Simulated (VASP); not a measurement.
# Band-edge properties of MgO (P-6m2), part 2 of 2

The runs below take MgO at its given cell and follow the band edges through several levels. The start is a computed cell from the Materials Project.

VASP 6.6.1, plane waves and PAW; the level of theory is named at each step.

So far. Step 10 (Bands of the strained cell, strain hydrostatic 0.5 %): The run ends at a pressure of -6.25 GPa.

### 14. Bands of the strained cell, strain along x 0.5 %

The input, INCAR:

```
SYSTEM = MgO
PREC = Accurate
ENCUT = 520
EDIFF = 1E-06
NELM = 100
ISMEAR = 0
SIGMA = 0.02
LREAL = .FALSE.
ALGO = Normal
GGA = PS
NBANDS = 16
LORBIT = 11
LWAVE = .FALSE.
LCHARG = .FALSE.
KPAR = 4
ISIF = 2
```

The input, POSCAR:

```
MgO
1.0
    2.9527110568      0.0000000000      0.0000000000
   -1.4763555284      2.5444007810      0.0000000000
    0.0000000000      0.0000000000      2.6796800000
Mg O
1 1
Direct
    0.0000000000      0.0000000000      0.0000000000
    0.3333333330      0.6666666670      0.5000000000
```

The input, KPOINTS:

```
Automatic mesh
0
Gamma
10 10 10
0 0 0
```

The input, KPOINTS_OPT:

```
Line mode
16
Line-mode
Reciprocal
  0.00000000   0.00000000   0.00000000 GAMMA
  0.66833750  -0.33416875   0.00000000 X

  0.66833750  -0.33416875   0.00000000 X
  0.50000000   0.00000000   0.00000000 S

  0.50000000   0.00000000   0.00000000 S
  0.50000000   0.00000000   0.50000000 R

  0.50000000   0.00000000   0.50000000 R
  0.66833750  -0.33416875   0.50000000 A

  0.66833750  -0.33416875   0.50000000 A
  0.00000000   0.00000000   0.50000000 Z

  0.00000000   0.00000000   0.50000000 Z
  0.00000000   0.00000000   0.00000000 GAMMA

  0.00000000   0.00000000   0.00000000 GAMMA
  0.00000000   0.50000000   0.00000000 Y

  0.00000000   0.50000000   0.00000000 Y
  0.33166250   0.33416875   0.00000000 X1

  0.33166250   0.33416875   0.00000000 X1
  0.33166250   0.33416875   0.50000000 A1

  0.33166250   0.33416875   0.50000000 A1
  0.00000000   0.50000000   0.50000000 T

  0.00000000   0.50000000   0.50000000 T
  0.00000000   0.50000000   0.00000000 Y

  0.00000000   0.00000000   0.50000000 Z
  0.00000000   0.50000000   0.50000000 T
```

The projector-augmented-wave data sets are Mg and O (PBE family, release 64).

The run is started by

```sh
$ mpirun -np 4 vasp_std
```

Run time: 7.4 s. Hardware: 4 MPI ranks of Intel Xeon 6975P-C (Granite Rapids), shared host; peak memory 0.82 GiB.

The electronic bands at the labelled points (eV, zero at the valence-band top; v1 is the highest filled band, c1 the lowest empty one):

```csv
point,v3,v2,v1,c1,c2
Γ,-0.65,-0.62,-0.40,2.87,11.67
0.47 of the way,-3.30,-1.32,-0.21,5.62,10.71
X,-3.74,-3.73,0.00,8.29,11.12
0.47 of the way,-4.58,-2.40,-0.02,7.52,10.48
S,-4.95,-1.34,-0.05,6.43,10.38
0.53 of the way,-4.18,-2.30,-1.07,6.77,9.87
R,-3.76,-3.39,-0.84,5.66,11.23
0.53 of the way,-3.66,-3.13,-1.55,5.94,11.52
A,-3.55,-2.53,-2.50,6.19,10.37
0.47 of the way,-4.36,-2.31,-0.91,6.84,11.20
Z,-5.39,-0.13,-0.11,8.08,8.89
0.47 of the way,-3.59,-0.37,-0.35,5.36,11.35
Γ,-0.65,-0.62,-0.40,2.87,11.67
0.53 of the way,-3.39,-1.07,-0.21,5.40,10.66
Y,-4.93,-1.38,-0.04,6.39,10.42
0.47 of the way,-4.65,-2.21,-0.03,7.27,10.47
X1,-3.74,-3.73,0.00,8.29,11.12
0.47 of the way,-3.25,-3.24,-1.78,7.55,11.15
A1,-3.55,-2.53,-2.50,6.19,10.37
0.47 of the way,-3.65,-3.12,-1.57,5.96,11.50
T,-3.74,-3.39,-0.87,5.70,11.15
0.47 of the way,-4.17,-2.29,-1.11,6.77,9.85
Y,-4.93,-1.38,-0.04,6.39,10.42
jump to Z,-5.39,-0.13,-0.11,8.08,8.89
0.47 of the way,-4.74,-1.76,-0.48,7.47,10.05
T,-3.74,-3.39,-0.87,5.70,11.15
```

Of the projections kept (Mg, O), the largest for each band there; the rest of the weight can lie on other orbitals:

```csv
point,v3,v2,v1,c1,c2
Γ,O 0.97,O 0.97,O 0.96,Mg 0.51,Mg 0.99
X,O 0.82,O 0.86,O 0.98,O 0.74,O 0.55
S,O 0.79,O 0.95,O 0.98,Mg 0.64,O 0.61
R,O 0.88,O 0.89,O 0.97,Mg 0.97,Mg 0.77
A,O 0.89,O 0.89,O 0.95,Mg 1.00,Mg 1.00
Z,O 0.76,O 0.99,O 0.99,Mg 0.55,O 0.70
```

The path shows an indirect gap of 2.87 eV (valence top at X, conduction bottom at Γ). The least direct gap is 3.27 eV.

### 15. Strained cell, atoms relaxed

INCAR: that of step 14 with these lines changed.

```diff
@@ -10,3 +10,3 @@
 GGA = PS
-NBANDS = 16
+NBANDS = 10
 LORBIT = 11
@@ -15,2 +15,5 @@
 KPAR = 4
+IBRION = 2
+NSW = 30
 ISIF = 2
+EDIFFG = -0.003
```

The input, POSCAR:

```
MgO
1.0
    2.9380209520      0.0000000000      0.0000000000
   -1.4690104760      2.5316787771      0.0000000000
    0.0000000000      0.0000000000      2.6796800000
Mg O
1 1
Direct
    0.0000000000      0.0000000000      0.0000000000
    0.3333333330      0.6666666670      0.5000000000
```

KPOINTS is that of step 14.

The run is started by

```sh
$ mpirun -np 4 vasp_std
```

The job ended after 3.6 s (4 MPI ranks; peak memory 0.63 GiB).

### 16. Bands of the strained cell

INCAR: that of step 15 with these lines changed.

```diff
@@ -10,3 +10,3 @@
 GGA = PS
-NBANDS = 10
+NBANDS = 16
 LORBIT = 11
@@ -15,5 +15,2 @@
 KPAR = 4
-IBRION = 2
-NSW = 30
 ISIF = 2
-EDIFFG = -0.003
```

POSCAR is that of step 15.

KPOINTS is that of step 15.

The input, KPOINTS_OPT:

```
Line mode
16
Line-mode
Reciprocal
  0.00000000   0.00000000   0.00000000 GAMMA
  0.66834592  -0.33417296   0.00000000 X

  0.66834592  -0.33417296   0.00000000 X
  0.50000000   0.00000000   0.00000000 S

  0.50000000   0.00000000   0.00000000 S
  0.50000000   0.00000000   0.50000000 R

  0.50000000   0.00000000   0.50000000 R
  0.66834592  -0.33417296   0.50000000 A

  0.66834592  -0.33417296   0.50000000 A
  0.00000000   0.00000000   0.50000000 Z

  0.00000000   0.00000000   0.50000000 Z
  0.00000000   0.00000000   0.00000000 GAMMA

  0.00000000   0.00000000   0.00000000 GAMMA
  0.00000000   0.50000000   0.00000000 Y

  0.00000000   0.50000000   0.00000000 Y
  0.33165408   0.33417296   0.00000000 X1

  0.33165408   0.33417296   0.00000000 X1
  0.33165408   0.33417296   0.50000000 A1

  0.33165408   0.33417296   0.50000000 A1
  0.00000000   0.50000000   0.50000000 T

  0.00000000   0.50000000   0.50000000 T
  0.00000000   0.50000000   0.00000000 Y

  0.00000000   0.00000000   0.50000000 Z
  0.00000000   0.50000000   0.50000000 T
```

The run is started by

```sh
$ mpirun -np 4 vasp_std
```

Elapsed: 7.6 s, on 4 MPI ranks; peak memory 0.82 GiB.

The run ends at a pressure of -3.75 GPa, with forces up to 2.3e-4 eV/Å.

### 17. Strained cell, atoms relaxed

INCAR: that of step 16 with these lines changed.

```diff
@@ -10,3 +10,3 @@
 GGA = PS
-NBANDS = 16
+NBANDS = 10
 LORBIT = 11
@@ -15,2 +15,5 @@
 KPAR = 4
+IBRION = 2
+NSW = 30
 ISIF = 2
+EDIFFG = -0.003
```

The input, POSCAR:

```
MgO
1.0
    2.9380209520      0.0000000000      0.0000000000
   -1.4690104760      2.5571227849      0.0000000000
    0.0000000000      0.0000000000      2.6796800000
Mg O
1 1
Direct
    0.0000000000      0.0000000000      0.0000000000
    0.3333333330      0.6666666670      0.5000000000
```

KPOINTS is that of step 16.

The run is started by

```sh
$ mpirun -np 4 vasp_std
```

The job ended after 3.4 s (4 MPI ranks; peak memory 0.65 GiB; 11 s of CPU time).

### 18. Bands of the strained cell

INCAR: that of step 17 with these lines changed.

```diff
@@ -10,3 +10,3 @@
 GGA = PS
-NBANDS = 10
+NBANDS = 16
 LORBIT = 11
@@ -15,5 +15,2 @@
 KPAR = 4
-IBRION = 2
-NSW = 30
 ISIF = 2
-EDIFFG = -0.003
```

POSCAR is that of step 17.

KPOINTS is that of step 17.

The input, KPOINTS_OPT:

```
Line mode
16
Line-mode
Reciprocal
  0.00000000   0.00000000   0.00000000 GAMMA
 -0.66501242   0.33250621   0.00000000 X

 -0.66501242   0.33250621   0.00000000 X
 -0.50000000   0.00000000   0.00000000 S

 -0.50000000   0.00000000   0.00000000 S
 -0.50000000   0.00000000   0.50000000 R

 -0.50000000   0.00000000   0.50000000 R
 -0.66501242   0.33250621   0.50000000 A

 -0.66501242   0.33250621   0.50000000 A
  0.00000000   0.00000000   0.50000000 Z

  0.00000000   0.00000000   0.50000000 Z
  0.00000000   0.00000000   0.00000000 GAMMA

  0.00000000   0.00000000   0.00000000 GAMMA
  0.00000000  -0.50000000   0.00000000 Y

  0.00000000  -0.50000000   0.00000000 Y
 -0.33498758  -0.33250621   0.00000000 X1

 -0.33498758  -0.33250621   0.00000000 X1
 -0.33498758  -0.33250621   0.50000000 A1

 -0.33498758  -0.33250621   0.50000000 A1
  0.00000000  -0.50000000   0.50000000 T

  0.00000000  -0.50000000   0.50000000 T
  0.00000000  -0.50000000   0.00000000 Y

  0.00000000   0.00000000   0.50000000 Z
  0.00000000  -0.50000000   0.50000000 T
```

The run is started by

```sh
$ mpirun -np 4 vasp_std
```

The job ended after 7.8 s (4 MPI ranks; peak memory 0.81 GiB).

The electronic bands at the labelled points (eV, zero at the valence-band top; v1 is the highest filled band, c1 the lowest empty one):

```csv
point,v3,v2,v1,c1,c2
Γ,-0.65,-0.62,-0.40,2.87,11.67
0.47 of the way,-3.28,-1.32,-0.21,5.60,10.69
X,-3.74,-3.73,0.00,8.29,11.11
0.47 of the way,-4.57,-2.41,-0.02,7.48,10.49
S,-4.93,-1.36,-0.05,6.40,10.40
0.53 of the way,-4.17,-2.29,-1.10,6.77,9.86
R,-3.75,-3.39,-0.86,5.69,11.18
0.53 of the way,-3.65,-3.13,-1.56,5.95,11.51
A,-3.55,-2.53,-2.50,6.19,10.37
0.47 of the way,-4.35,-2.30,-0.91,6.87,11.18
Z,-5.39,-0.13,-0.11,8.08,8.89
0.53 of the way,-3.12,-0.43,-0.40,4.96,11.57
Γ,-0.65,-0.62,-0.40,2.87,11.67
0.47 of the way,-3.01,-0.95,-0.25,5.06,10.94
Y,-4.95,-1.32,-0.05,6.45,10.37
0.47 of the way,-4.67,-2.19,-0.03,7.34,10.44
X1,-3.74,-3.73,0.00,8.29,11.11
0.47 of the way,-3.25,-3.24,-1.78,7.55,11.15
A1,-3.55,-2.53,-2.50,6.19,10.37
0.53 of the way,-3.68,-3.19,-1.40,5.87,11.84
T,-3.76,-3.40,-0.83,5.65,11.25
0.47 of the way,-4.19,-2.30,-1.06,6.77,9.88
Y,-4.95,-1.32,-0.05,6.45,10.37
jump to Z,-5.39,-0.13,-0.11,8.08,8.89
0.53 of the way,-4.58,-2.11,-0.52,7.11,10.44
T,-3.76,-3.40,-0.83,5.65,11.25
```

Of the projections kept (Mg, O), the largest for each band there; the rest of the weight can lie on other orbitals:

```csv
point,v3,v2,v1,c1,c2
Γ,O 0.97,O 0.97,O 0.96,Mg 0.51,Mg 0.99
X,O 0.82,O 0.86,O 0.98,O 0.74,O 0.55
S,O 0.79,O 0.95,O 0.98,Mg 0.65,O 0.61
R,O 0.88,O 0.89,O 0.97,Mg 0.97,Mg 0.78
A,O 0.89,O 0.89,O 0.95,Mg 1.00,Mg 1.00
Z,O 0.76,O 0.99,O 0.99,Mg 0.55,O 0.70
```

The path shows an indirect gap of 2.87 eV (valence top at X, conduction bottom at Γ). The least direct gap is 3.27 eV.

### 19. Strained cell, atoms relaxed

INCAR: that of step 18 with these lines changed.

```diff
@@ -10,3 +10,3 @@
 GGA = PS
-NBANDS = 16
+NBANDS = 10
 LORBIT = 11
@@ -15,2 +15,5 @@
 KPAR = 4
+IBRION = 2
+NSW = 30
 ISIF = 2
+EDIFFG = -0.003
```

The input, POSCAR:

```
MgO
1.0
    2.9380209520      0.0000000000      0.0000000000
   -1.4690104760      2.5444007810      0.0000000000
    0.0000000000      0.0000000000      2.6662816000
Mg O
1 1
Direct
    0.0000000000      0.0000000000      0.0000000000
    0.3333333330      0.6666666670      0.5000000000
```

KPOINTS is that of step 18.

The run is started by

```sh
$ mpirun -np 4 vasp_std
```

The job ended after 2.2 s (4 MPI ranks; peak memory 0.57 GiB).

### 20. Bands of the strained cell

INCAR: that of step 19 with these lines changed.

```diff
@@ -10,3 +10,3 @@
 GGA = PS
-NBANDS = 10
+NBANDS = 16
 LORBIT = 11
@@ -15,5 +15,2 @@
 KPAR = 4
-IBRION = 2
-NSW = 30
 ISIF = 2
-EDIFFG = -0.003
```

POSCAR is that of step 19.

KPOINTS is that of step 19.

The input, KPOINTS_OPT:

```
Line mode
16
Line-mode
Reciprocal
  0.00000000   0.00000000   0.00000000 GAMMA
  0.50000000   0.00000000   0.00000000 M

  0.50000000   0.00000000   0.00000000 M
  0.33333333   0.33333333   0.00000000 K

  0.33333333   0.33333333   0.00000000 K
  0.00000000   0.00000000   0.00000000 GAMMA

  0.00000000   0.00000000   0.00000000 GAMMA
  0.00000000   0.00000000   0.50000000 A

  0.00000000   0.00000000   0.50000000 A
  0.50000000   0.00000000   0.50000000 L

  0.50000000   0.00000000   0.50000000 L
  0.33333333   0.33333333   0.50000000 H

  0.33333333   0.33333333   0.50000000 H
  0.00000000   0.00000000   0.50000000 A

  0.50000000   0.00000000   0.50000000 L
  0.50000000   0.00000000   0.00000000 M

  0.33333333   0.33333333   0.00000000 K
  0.33333333   0.33333333   0.50000000 H
```

The run is started by

```sh
$ mpirun -np 4 vasp_std
```

It took 4.6 s on 4 MPI ranks; peak memory 0.66 GiB; 15 s of CPU time.

The run ends at a pressure of -3.58 GPa.

### 21. Strained cell, atoms relaxed

INCAR: that of step 20 with these lines changed.

```diff
@@ -10,3 +10,3 @@
 GGA = PS
-NBANDS = 16
+NBANDS = 10
 LORBIT = 11
@@ -15,2 +15,5 @@
 KPAR = 4
+IBRION = 2
+NSW = 30
 ISIF = 2
+EDIFFG = -0.003
```

POSCAR: that of step 20 with these lines changed.

```diff
@@ -4,3 +4,3 @@
    -1.4690104760      2.5444007810      0.0000000000
-    0.0000000000      0.0000000000      2.6662816000
+    0.0000000000      0.0000000000      2.6930784000
 Mg O
```

KPOINTS is that of step 20.

The run is started by

```sh
$ mpirun -np 4 vasp_std
```

The job ended after 2.2 s (4 MPI ranks; peak memory 0.57 GiB).

### 22. Bands of the strained cell

INCAR: that of step 21 with these lines changed.

```diff
@@ -10,3 +10,3 @@
 GGA = PS
-NBANDS = 10
+NBANDS = 16
 LORBIT = 11
@@ -15,5 +15,2 @@
 KPAR = 4
-IBRION = 2
-NSW = 30
 ISIF = 2
-EDIFFG = -0.003
```

POSCAR is that of step 21.

KPOINTS is that of step 21.

KPOINTS_OPT is that of step 20.

The run is started by

```sh
$ mpirun -np 4 vasp_std
```

Run time: 4.6 s. Hardware: 4 MPI ranks; peak memory 0.65 GiB.

The run ends at a pressure of -5.11 GPa.

### 23. Deformation of the gap

This step: gap under strain, PBEsol; plane waves and PAW (VASP 6.6.1).

The slopes are differences of the gaps above.

Derived from the runs above.

Where slopes are missing, an edge lies between the mesh points, and the path need not meet all the copies that this strain parts, so a lower one can be missed; linear strain along the axis, or along all three, without spin-orbit coupling; gaps are the least on mesh and path; a direction without two finished runs is left out; the two slopes differ by curvature, or where strain splits an edge or moves it to another point. Gap under strain:

```csv
strain,gap at -0.5 % (eV),gap unstrained (eV),gap at +0.5 % (eV),slope under compression (eV per unit strain),slope under tension (eV per unit strain)
hydrostatic,3.032,2.92,2.811,-22.34,-21.8
along x,2.97,2.92,2.87,-,-
along y,2.97,2.92,2.87,-,-
along z,2.929,2.92,2.909,-1.84,-2.2
```

### 24. Orbitals for bands with HSE06

This step: PBE; plane waves and PAW (Mg, O) (VASP 6.6.1).

The hybrid starts from PBE orbitals, which saves many expensive cycles.

The input, INCAR:

```
SYSTEM = MgO
PREC = Accurate
ENCUT = 520
EDIFF = 1E-05
NELM = 100
ISMEAR = 0
SIGMA = 0.02
LREAL = .FALSE.
ALGO = Normal
GGA = PE
NBANDS = 10
LORBIT = 11
LWAVE = .TRUE.
LCHARG = .FALSE.
KPAR = 4
```

POSCAR: that of step 22 with these lines changed.

```diff
@@ -4,3 +4,3 @@
    -1.4690104760      2.5444007810      0.0000000000
-    0.0000000000      0.0000000000      2.6930784000
+    0.0000000000      0.0000000000      2.6796800000
 Mg O
```

The input, KPOINTS:

```
Automatic mesh
0
Gamma
6 6 6
0 0 0
```

The run is started by

```sh
$ mpirun -np 4 vasp_std
```

Run time: 1.4 s. Hardware: 4 MPI ranks; peak memory 0.51 GiB; 3.2 s of CPU time.

A gap read on the k-mesh alone can miss the band edges.

This step gave:

```yaml
scf_cycles: 11
bands: 10
irreducible_k_points: 28
free_energy_toten: -11.23 eV
fermi_energy: 3.442 eV
pressure: -0.6431 GPa
gap_on_the_k_mesh: 2.996 eV
least_direct_gap_on_the_k_mesh: 3.398 eV
```

At this level the gap is 3.00 eV on the k-mesh of the self-consistent run, which can miss the band edges.

### 25. Bands with HSE06

This step: HSE06; plane waves and PAW (Mg, O) (VASP 6.6.1).

A quarter of screened exact exchange corrects much of the semilocal gap error; its cost forces a coarser mesh.

The input, INCAR:

```
SYSTEM = MgO
PREC = Accurate
ENCUT = 520
EDIFF = 1E-06
NELM = 100
ISMEAR = 0
SIGMA = 0.02
LREAL = .FALSE.
ALGO = Normal
LHFCALC = .TRUE.
AEXX = 0.25
GGA = PE
HFSCREEN = 0.2
LASPH = .TRUE.
NBANDS = 10
PRECFOCK = Fast
LORBIT = 11
LWAVE = .FALSE.
LCHARG = .FALSE.
KPAR = 4
ISIF = 2
```

POSCAR is that of step 24.

KPOINTS is that of step 24.

KPOINTS_OPT: that of step 22 with these lines changed.

```diff
@@ -1,3 +1,3 @@
 Line mode
-16
+8
 Line-mode
```

The WAVECAR or CHGCAR of an earlier step is read.

The run is started by

```sh
$ mpirun -np 4 vasp_std
```

The job ended after 1.9 min (4 MPI ranks; peak memory 1 GiB).

Numbers from this step:

```
SCF cycles                        : 9
free energy (TOTEN)               : -13.48 eV
Fermi energy                      : 2.298 eV
pressure                          : -6.042 GPa
least gap on mesh and path        : 4.572 eV
least direct gap on mesh and path : 5.002 eV
```

Electronic bands along the path, in eV, zero at the valence-band top; v1 is the highest filled band, c1 the lowest empty one:

```csv
point,v3,v2,v1,c1,c2
Γ,-0.63,-0.63,-0.43,4.57,13.70
0.57 of the way,-3.76,-1.13,-0.20,7.41,12.63
M,-5.20,-1.42,-0.05,8.29,12.64
0.43 of the way,-4.94,-2.17,-0.03,9.10,12.67
K,-3.93,-3.89,0.00,10.30,13.40
0.57 of the way,-3.15,-1.24,-0.25,7.13,12.96
Γ,-0.63,-0.63,-0.43,4.57,13.70
0.57 of the way,-4.03,-0.31,-0.31,7.44,13.35
A,-5.69,-0.09,-0.09,10.09,10.97
0.43 of the way,-5.10,-1.65,-0.42,9.58,11.96
L,-4.00,-3.61,-0.89,7.46,13.27
0.43 of the way,-3.93,-3.42,-1.40,7.66,14.07
H,-3.79,-2.69,-2.64,8.00,12.34
0.43 of the way,-4.49,-2.59,-1.07,8.54,13.74
A,-5.69,-0.09,-0.09,10.09,10.97
jump to L,-4.00,-3.61,-0.89,7.46,13.27
0.43 of the way,-4.31,-2.66,-1.10,8.54,11.97
M,-5.20,-1.42,-0.05,8.29,12.64
jump to K,-3.93,-3.89,0.00,10.30,13.40
0.43 of the way,-3.49,-3.46,-1.67,9.60,13.40
H,-3.79,-2.69,-2.64,8.00,12.34
```

Of the projections kept (Mg, O), the largest for each band there; the rest of the weight can lie on other orbitals:

```csv
point,v3,v2,v1,c1,c2
Γ,O 0.96,O 0.96,O 0.96,Mg 0.53,Mg 0.99
M,O 0.80,O 0.95,O 0.98,Mg 0.67,O 0.58
K,O 0.81,O 0.89,O 0.98,O 0.71,O 0.52
Γ,O 0.96,O 0.96,O 0.96,Mg 0.53,Mg 0.99
A,O 0.77,O 0.99,O 0.99,Mg 0.56,O 0.67
L,O 0.88,O 0.90,O 0.97,Mg 0.98,Mg 0.79
```

At this level the gap is 4.57 eV.

The path shows an indirect gap of 4.57 eV (valence top at K, conduction bottom at Γ). The least direct gap is 5.00 eV.

### 26. Results

| Property | Result |
| --- | --- |
| gap, PBEsol | 2.92 eV |
| gap, HSE06 without spin-orbit coupling | 4.57 eV |
| electron masses, over the table's valid entries | 0.28 to 0.30 electron masses |
| hole masses, over the table's valid entries | 0.46 to 12 electron masses |
| mean electronic dielectric constant | 3.44 |

What this shows: In this P-6m2 structure the PBEsol gap is 2.92 eV and indirect; the smallest direct gap is 3.33 eV. HSE06, on a coarser mesh, gives 4.57 eV, 1.65 eV more. The masses of the two step lengths differ by up to 1 %, so the edges with valid masses are near parabolic there; other directions were not tested. Stretching all axes by 0.5 % moves the gap by -109 meV. Where a small direct gap sets a mass, a semilocal functional that makes the gap too small makes the mass too light; phonons, excitons and temperature are left out.

[Lines on the potential files, build, host, timing and source positions are cut from VASP's logs without a mark.]

[Logs are printed without paths, hosts, clocks, repeated set-up lines and the standing remarks that a program may print on its own settings, such as how far it seeks lower states.]

[Hosts, paths, dates, database ids (printed as entryN), source tags and the programs' standing remarks are cut or masked in the printed files.]

[In band tables of VASP the shares of atoms and orbitals are scaled to a sum of 1 inside the atoms' spheres.]

[Gaps and slopes under strain along one axis are those of the sampled path and mesh points; where strain splits equal valleys, another of them can be the edge.]
